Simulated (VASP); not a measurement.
# SnPt (P6_3/mmc) in VASP: relaxation of cell and atoms with PBEsol

Aim: the relaxation of cell and atoms of SnPt with PBEsol.

All numbers are computed with VASP 6.6.1; they aren't measurements. Logs are shortened: lines on timing, memory, paths and dates and some standing lists are left out, and cuts for length are marked.

## (1) The cell of the first run

The structure is hexagonal, space group P6_3/mmc (No. 194). Conventional cell: a = 4.185 Å, b = 4.185 Å, c = 5.510 Å, α = 90.00°, β = 90.00°, γ = 120.00°. Within 3.7 Å of Sn (site symmetry -6m2) lie 6 Pt at 2.78 Å and 6 Sn at 3.66 Å. Pt (site symmetry -3m) has 2 Pt at 2.76 Å and 6 Sn at 2.78 Å within 3.6 Å.

## (2) Relaxation of cell and atoms, PBEsol

The input, INCAR:

```
PREC = Accurate
ENCUT = 600
EDIFF = 1E-6
ISMEAR = 0
SIGMA = 0.1
LREAL = F
LASPH = T
NELM = 100
ALGO = Normal
ISIF = 3
LWAVE = F
LCHARG = F
GGA = PS
IBRION = 2
NSW = 70
EDIFFG = -0.005
```

The input, KPOINTS:

```
regular mesh
0
Gamma
  12 12 8
```

The input, POSCAR:

```
SnPt
1.0
    4.1848680406      0.0000000000      0.0000000000
   -2.0924340203      3.6242020346      0.0000000000
    0.0000000000      0.0000000000      5.5101335705
Sn Pt
2 2
Direct
    0.3333333333      0.6666666667      0.2500000000
    0.6666666667      0.3333333333      0.7500000000
    0.0000000000      0.0000000000      0.0000000000
    0.0000000000      0.0000000000      0.5000000000
```

Potentials or basis: VASP PAW PBE potentials, release 64 (Sn_d, Pt).

Started as:

```sh
cat potpaw_PBE.64/Sn_d/POTCAR potpaw_PBE.64/Pt/POTCAR > POTCAR
mpirun -np 1 vasp_std > vasp.out
```

OUTCAR:

```text
PREC = Accurate
   ENCUT = 600
   EDIFF = 1E-6
   ISMEAR = 0
   LREAL = F
   LASPH = T
   NELM = 100
   ISIF = 3
   GGA = PS
   IBRION = 2
   NSW = 70
   EDIFFG = -0.005

 ion  position               nearest neighbor table
   1  0.333  0.667  0.250-   3 2.78   4 2.78   3 2.78   4 2.78   3 2.78   4 2.78   2 3.66   2 3.66
                             2 3.66   2 3.66   2 3.66   2 3.66
   2  0.667  0.333  0.750-   3 2.78   4 2.78   3 2.78   4 2.78   3 2.78   4 2.78   1 3.66   1 3.66
                             1 3.66   1 3.66   1 3.66   1 3.66
   3  0.000  0.000  0.000-   4 2.76   4 2.76   1 2.78   2 2.78   1 2.78   2 2.78   2 2.78   1 2.78

   4  0.000  0.000  0.500-   3 2.76   3 2.76   1 2.78   2 2.78   1 2.78   2 2.78   2 2.78   1 2.78

  LATTYP: Found a hexagonal cell.
 ALAT       =     4.1848680406
 C/A-ratio  =     1.3166803629

  Lattice vectors:

 A1 = (   4.1848680406,   0.0000000000,   0.0000000000)
 A2 = (  -2.0924340203,   3.6242020346,   0.0000000000)
 A3 = (   0.0000000000,   0.0000000000,   5.5101335705)

Analysis of symmetry for initial positions (statically):
=====================================================================
 Subroutine PRICEL returns:
 Original cell was already a primitive cell.

 Routine SETGRP: Setting up the symmetry group for a
 hexagonal supercell.

 Subroutine GETGRP returns: Found 24 space group operations
 (whereof 12 operations were pure point group operations)
 out of a pool of 24 trial point group operations.

The static configuration has the point symmetry D_3d.
 The point group associated with its full space group is D_6h.

Analysis of symmetry for dynamics (positions and initial velocities):
=====================================================================
 Subroutine PRICEL returns:
 Original cell was already a primitive cell.

 Routine SETGRP: Setting up the symmetry group for a
 hexagonal supercell.

 Subroutine GETGRP returns: Found 24 space group operations
 (whereof 12 operations were pure point group operations)
 out of a pool of 24 trial point group operations.

The dynamic configuration has the point symmetry D_3d.
 The point group associated with its full space group is D_6h.

 Subroutine INISYM returns: Found 24 space group operations
 (whereof 12 operations are pure point group operations),
 and found     1 'primitive' translations

----------------------------------------------------------------------------------------

                                     Primitive cell

  volume of cell :      83.5711

  direct lattice vectors                    reciprocal lattice vectors
     4.184868041  0.000000000  0.000000000     0.238956161  0.137961404  0.000000000
    -2.092434020  3.624202035  0.000000000     0.000000000  0.275922807  0.000000000
     0.000000000  0.000000000  5.510133570     0.000000000  0.000000000  0.181483804

  length of vectors
     4.184868041  4.184868041  5.510133570     0.275922807  0.275922807  0.181483804

  position of ions in fractional coordinates (direct lattice)
     0.333333333  0.666666667  0.250000000
     0.666666667  0.333333333  0.750000000
     0.000000000  0.000000000  0.000000000
     0.000000000  0.000000000  0.500000000

  ion indices of the primitive-cell ions
   primitive index   ion index
                 1           1
                 2           2
                 3           3
                 4           4

----------------------------------------------------------------------------------------

 KPOINTS: regular mesh

Automatic generation of k-mesh.
 Grid dimensions read from file:
 generate k-points for:   12   12    8

 Generating k-lattice:

  Cartesian coordinates                     Fractional coordinates (reciprocal lattice)
     0.019913013  0.011496784  0.000000000     0.083333333  0.000000000  0.000000000
     0.000000000  0.022993567  0.000000000     0.000000000  0.083333333  0.000000000
     0.000000000  0.000000000  0.022685475     0.000000000  0.000000000  0.125000000

  Length of vectors
     0.022993567  0.022993567  0.022685475

  Shift w.r.t. Gamma in fractional coordinates (k-lattice)
     0.000000000  0.000000000  0.000000000

 Subroutine IBZKPT returns following result:
 ===========================================

 Found     95 irreducible k-points:

 Following reciprocal coordinates:
            Coordinates               Weight
  0.000000  0.000000  0.000000      1.000000
  0.083333  0.000000  0.000000      6.000000
  0.166667  0.000000  0.000000      6.000000
  0.250000  0.000000  0.000000      6.000000
  0.333333  0.000000  0.000000      6.000000
  0.416667  0.000000  0.000000      6.000000
[... 16 lines left out ...]
  0.250000  0.000000  0.125000     12.000000
  0.333333  0.000000  0.125000     12.000000
 [... further k-points ...]
   k-points           NKPTS =     95   k-points in BZ     NKDIM =     95   number of bands    NBANDS=     28
   number of dos      NEDOS =    301   number of ions     NIONS =      4
   total plane-waves  NPLWV =  62208
   dimension x,y,z NGX =    36 NGY =   36 NGZ =   48
   dimension x,y,z NGXF=    72 NGYF=   72 NGZF=   96
   ions per type =               2   2
   NGX,Y,Z   is equivalent  to a cutoff of  14.30, 14.30, 14.48 a.u.
   NGXF,Y,Z  is equivalent  to a cutoff of  28.60, 28.60, 28.96 a.u.
 SYSTEM =  unknown system
   PREC   = accura    normal or accurate (medium, high low for compatibility)
   ISTART =      0    job   : 0-new  1-cont  2-samecut
   ICHARG =      2    charge: 1-file 2-atom 10-const
   ISPIN  =      1    spin polarized calculation?
   LNONCOLLINEAR =      F non collinear calculations
   LSORBIT =      F    spin-orbit coupling
   LASPH  =      T    aspherical Exc in radial PAW
   ENCUT  =  600.0 eV  44.10 Ry    6.64 a.u.   8.36  8.36 11.01*2*pi/ulx,y,z
   NELM   =    100;   NELMIN=  2; NELMDL= -5     # of ELM steps
   EDIFF  = 0.1E-05   stopping-criterion for ELM
   LREAL  =      F    real-space projection
   EDIFFG = -.5E-02   stopping-criterion for IOM
   NSW    =     70    number of steps for IOM
   IBRION =      2    ionic relax: 0-MD 1-quasi-New 2-CG
   NFREE  =      1    steps in history (QN), initial steepest desc. (CG)
   ISIF   =      3    stress and relaxation
   ISYM   =      2    0-nonsym 1-usesym 2-fastsym
   POTIM  = 0.5000    time-step for ionic-motion
   TEBEG  =    0.0;   TEEND  =   0.0 temperature during run
   PSTRESS=    0.0 pullay stress
   NELECT =      48.0000    total number of electrons
   NUPDOWN=      -1.0000    fix difference up-down
   EMIN   =  10.00;   EMAX   =-10.00  energy-range for DOS
   EFERMI =   0.00;   METHOD = LEGACY
   ISMEAR =     0;   SIGMA  =   0.10  broadening in eV -4-tet -1-fermi 0-gaus
   EFERMI_NEDOS =   21; number of points for ismear=-14 and -15
   IALGO  =     38    algorithm
   IMIX   =      4    mixing-type and parameters
     AMIX     =   0.40;   BMIX     =  1.00
     AMIX_MAG =   1.60;   BMIX_MAG =  1.00
  volume/ion in A,a.u.               =      20.89       140.99
  Fermi-wavevector in a.u.,A,eV,Ry     =   1.360828  2.571591 25.195977  1.851852
  Thomas-Fermi vector in A             =   2.487456
   LORBIT       =      0    0 simple, 1 ext, 2 COOP (PROOUT), +10 PAW based schemes
   GGA     = PS    functional components
   LHFCALC =     F    Hartree Fock is set to
   AEXX    =    0.0000 exact exchange contribution
   IVDW    =     0    specifies the selected vdW correction
   LEPSILON=     F    determine dielectric tensor
   LRPA    =     F    only Hartree local field effects (RPA)
 conjugate gradient relaxation of ions
 non-spin polarized calculation
 Gauss-broadening in eV      SIGMA  =   0.10
  energy-cutoff  :      600.00
  volume of cell :       83.57
 maximum number of plane-waves:      2878
 NGX is ok and might be reduce to    36
   NGX = 17   NGY = 17   NGZ = 23

--------------------------------------- Ionic step        1  -------------------------------------------

 number of electron      47.9999991 magnetization

 Free energy of the ion-electron system (eV)
  ---------------------------------------------------
  ext. energy  EPLUGINS =         0.00000000
  ---------------------------------------------------
  free energy    TOTEN  =       -24.73307323 eV

  energy without entropy =      -24.72518316  energy(sigma->0) =      -24.72912819

------------------------ aborting loop because EDIFF is reached ----------------------------------------

  FORCE on cell =-STRESS in cart. coord.  units (eV):
  Direction    XX          YY          ZZ          XY          YZ          ZX
  --------------------------------------------------------------------------------------
  -------------------------------------------------------------------------------------
  Total       -2.7765042     -2.7765042     -3.2451210      0.0000000     -0.0000000      0.0000000
  in kB      -53.2295288    -53.2295288    -62.2135789      0.0000000     -0.0000000      0.0000000
  external PRESSURE =     -56.2242121 kB  Pullay stress =       0.0000000 kB
[... 23 lines left out ...]
  energy  without entropy=      -24.7251831638  energy(sigma->0) =      -24.72912819

--------------------------------------- Ionic step        2  -------------------------------------------

 number of electron      47.9999997 magnetization

 E-fermi :  10.6897     XC(G=0): -12.1847

 val. band max:       10.6757508922   @ k =   0.3333   0.0000   0.1250
 cond. band min:      10.7299732654   @ k =   0.3333   0.0000   0.0000
 fundamental gap:      0.0542223732
 Fermi energy:        10.6896623236

 k-point     1 :       0.0000    0.0000    0.0000
  band No.  band energies     occupation
      1     -10.8706      2.00000
      2     -10.8706      2.00000
      3     -10.8055      2.00000
      4     -10.8055      2.00000
      5     -10.7973      2.00000
      6     -10.7801      2.00000
[... 846 lines left out ...]
  energy  without entropy=      -24.7885590666  energy(sigma->0) =      -24.79214624

--------------------------------------- Ionic step        5  -------------------------------------------

 number of electron      48.0000011 magnetization

 Free energy of the ion-electron system (eV)
  ---------------------------------------------------
  ext. energy  EPLUGINS =         0.00000000
  ---------------------------------------------------
  free energy    TOTEN  =       -24.79612492 eV

  energy without entropy =      -24.78889864  energy(sigma->0) =      -24.79251178

 E-fermi :   9.6481     XC(G=0): -11.8308

 val. band max:        9.6469928870   @ k =   0.2500   0.1667   0.2500
 cond. band min:       9.6615341652   @ k =   0.4167   0.0000   0.2500
 fundamental gap:      0.0145412782
 Fermi energy:         9.6481004921

 k-point     1 :       0.0000    0.0000    0.0000
  band No.  band energies     occupation
      1     -11.8084      2.00000
      2     -11.8084      2.00000
      3     -11.7531      2.00000
      4     -11.7510      2.00000
      5     -11.7510      2.00000
      6     -11.7341      2.00000
[... 766 lines left out ...]
  FREE ENERGIE OF THE ION-ELECTRON SYSTEM (eV)
  ---------------------------------------------------
  free  energy   TOTEN  =       -24.7961249174 eV

  energy  without entropy=      -24.7888986434  energy(sigma->0) =      -24.79251178

 reached required accuracy - stopping structural energy minimisation
```

Wall time 11 min (1 thread of Intel Xeon Platinum 8488C (Sapphire Rapids), shared host); peak memory 0.41 GiB.

What came out:

```yaml
Free_energy: -24.7961 eV
Relaxed_volume: 20.03 Å³/atom
Relaxed_cell: a = 4.125 Å, b = 4.125 Å, c = 5.438 Å, α = 90.00°, β = 90.00°, γ = 120.00°
Space_group_after_relaxing_to_0.1_Å: P6_3/mmc (No. 194)
Energy_gained_by_relaxing: 15.8 meV/atom
Ionic_steps: 5
Pressure_after_relaxing: 0.0 GPa
Band_gap_on_the_k_mesh: zero (bands 24 and 25 overlap by 4.09 eV)
```

Step by step:
```csv
step,energy change (eV),largest force (eV/Å),pressure (GPa),volume (Å³)
1,0.0000,0.0000,-5.62,83.57
2,0.1184,0.0000,11.96,75.01
3,-0.0626,0.0000,-0.14,80.23
4,-0.0627,0.0000,0.01,80.16
5,-0.0631,0.0000,0.00,80.11
```

Final structure:
```cif
data_structure
_symmetry_space_group_name_H-M 'P 1'
_symmetry_Int_Tables_number 1
_cell_length_a 4.1245
_cell_length_b 4.1245
_cell_length_c 5.4376
_cell_angle_alpha 90.000
_cell_angle_beta 90.000
_cell_angle_gamma 120.000
_cell_volume 80.11
loop_
_atom_site_label
_atom_site_type_symbol
_atom_site_fract_x
_atom_site_fract_y
_atom_site_fract_z
_atom_site_occupancy
Sn1 Sn 0.33333 0.66667 0.25000 1
Sn2 Sn 0.66667 0.33333 0.75000 1
Pt1 Pt 0.00000 0.00000 0.00000 1
Pt2 Pt 0.00000 0.00000 0.50000 1
```

Caveat: the PAW data sets were made with another functional, which shifts forces and pressure a little; spin-orbit coupling is left out, which moves the levels of the heavy elements.
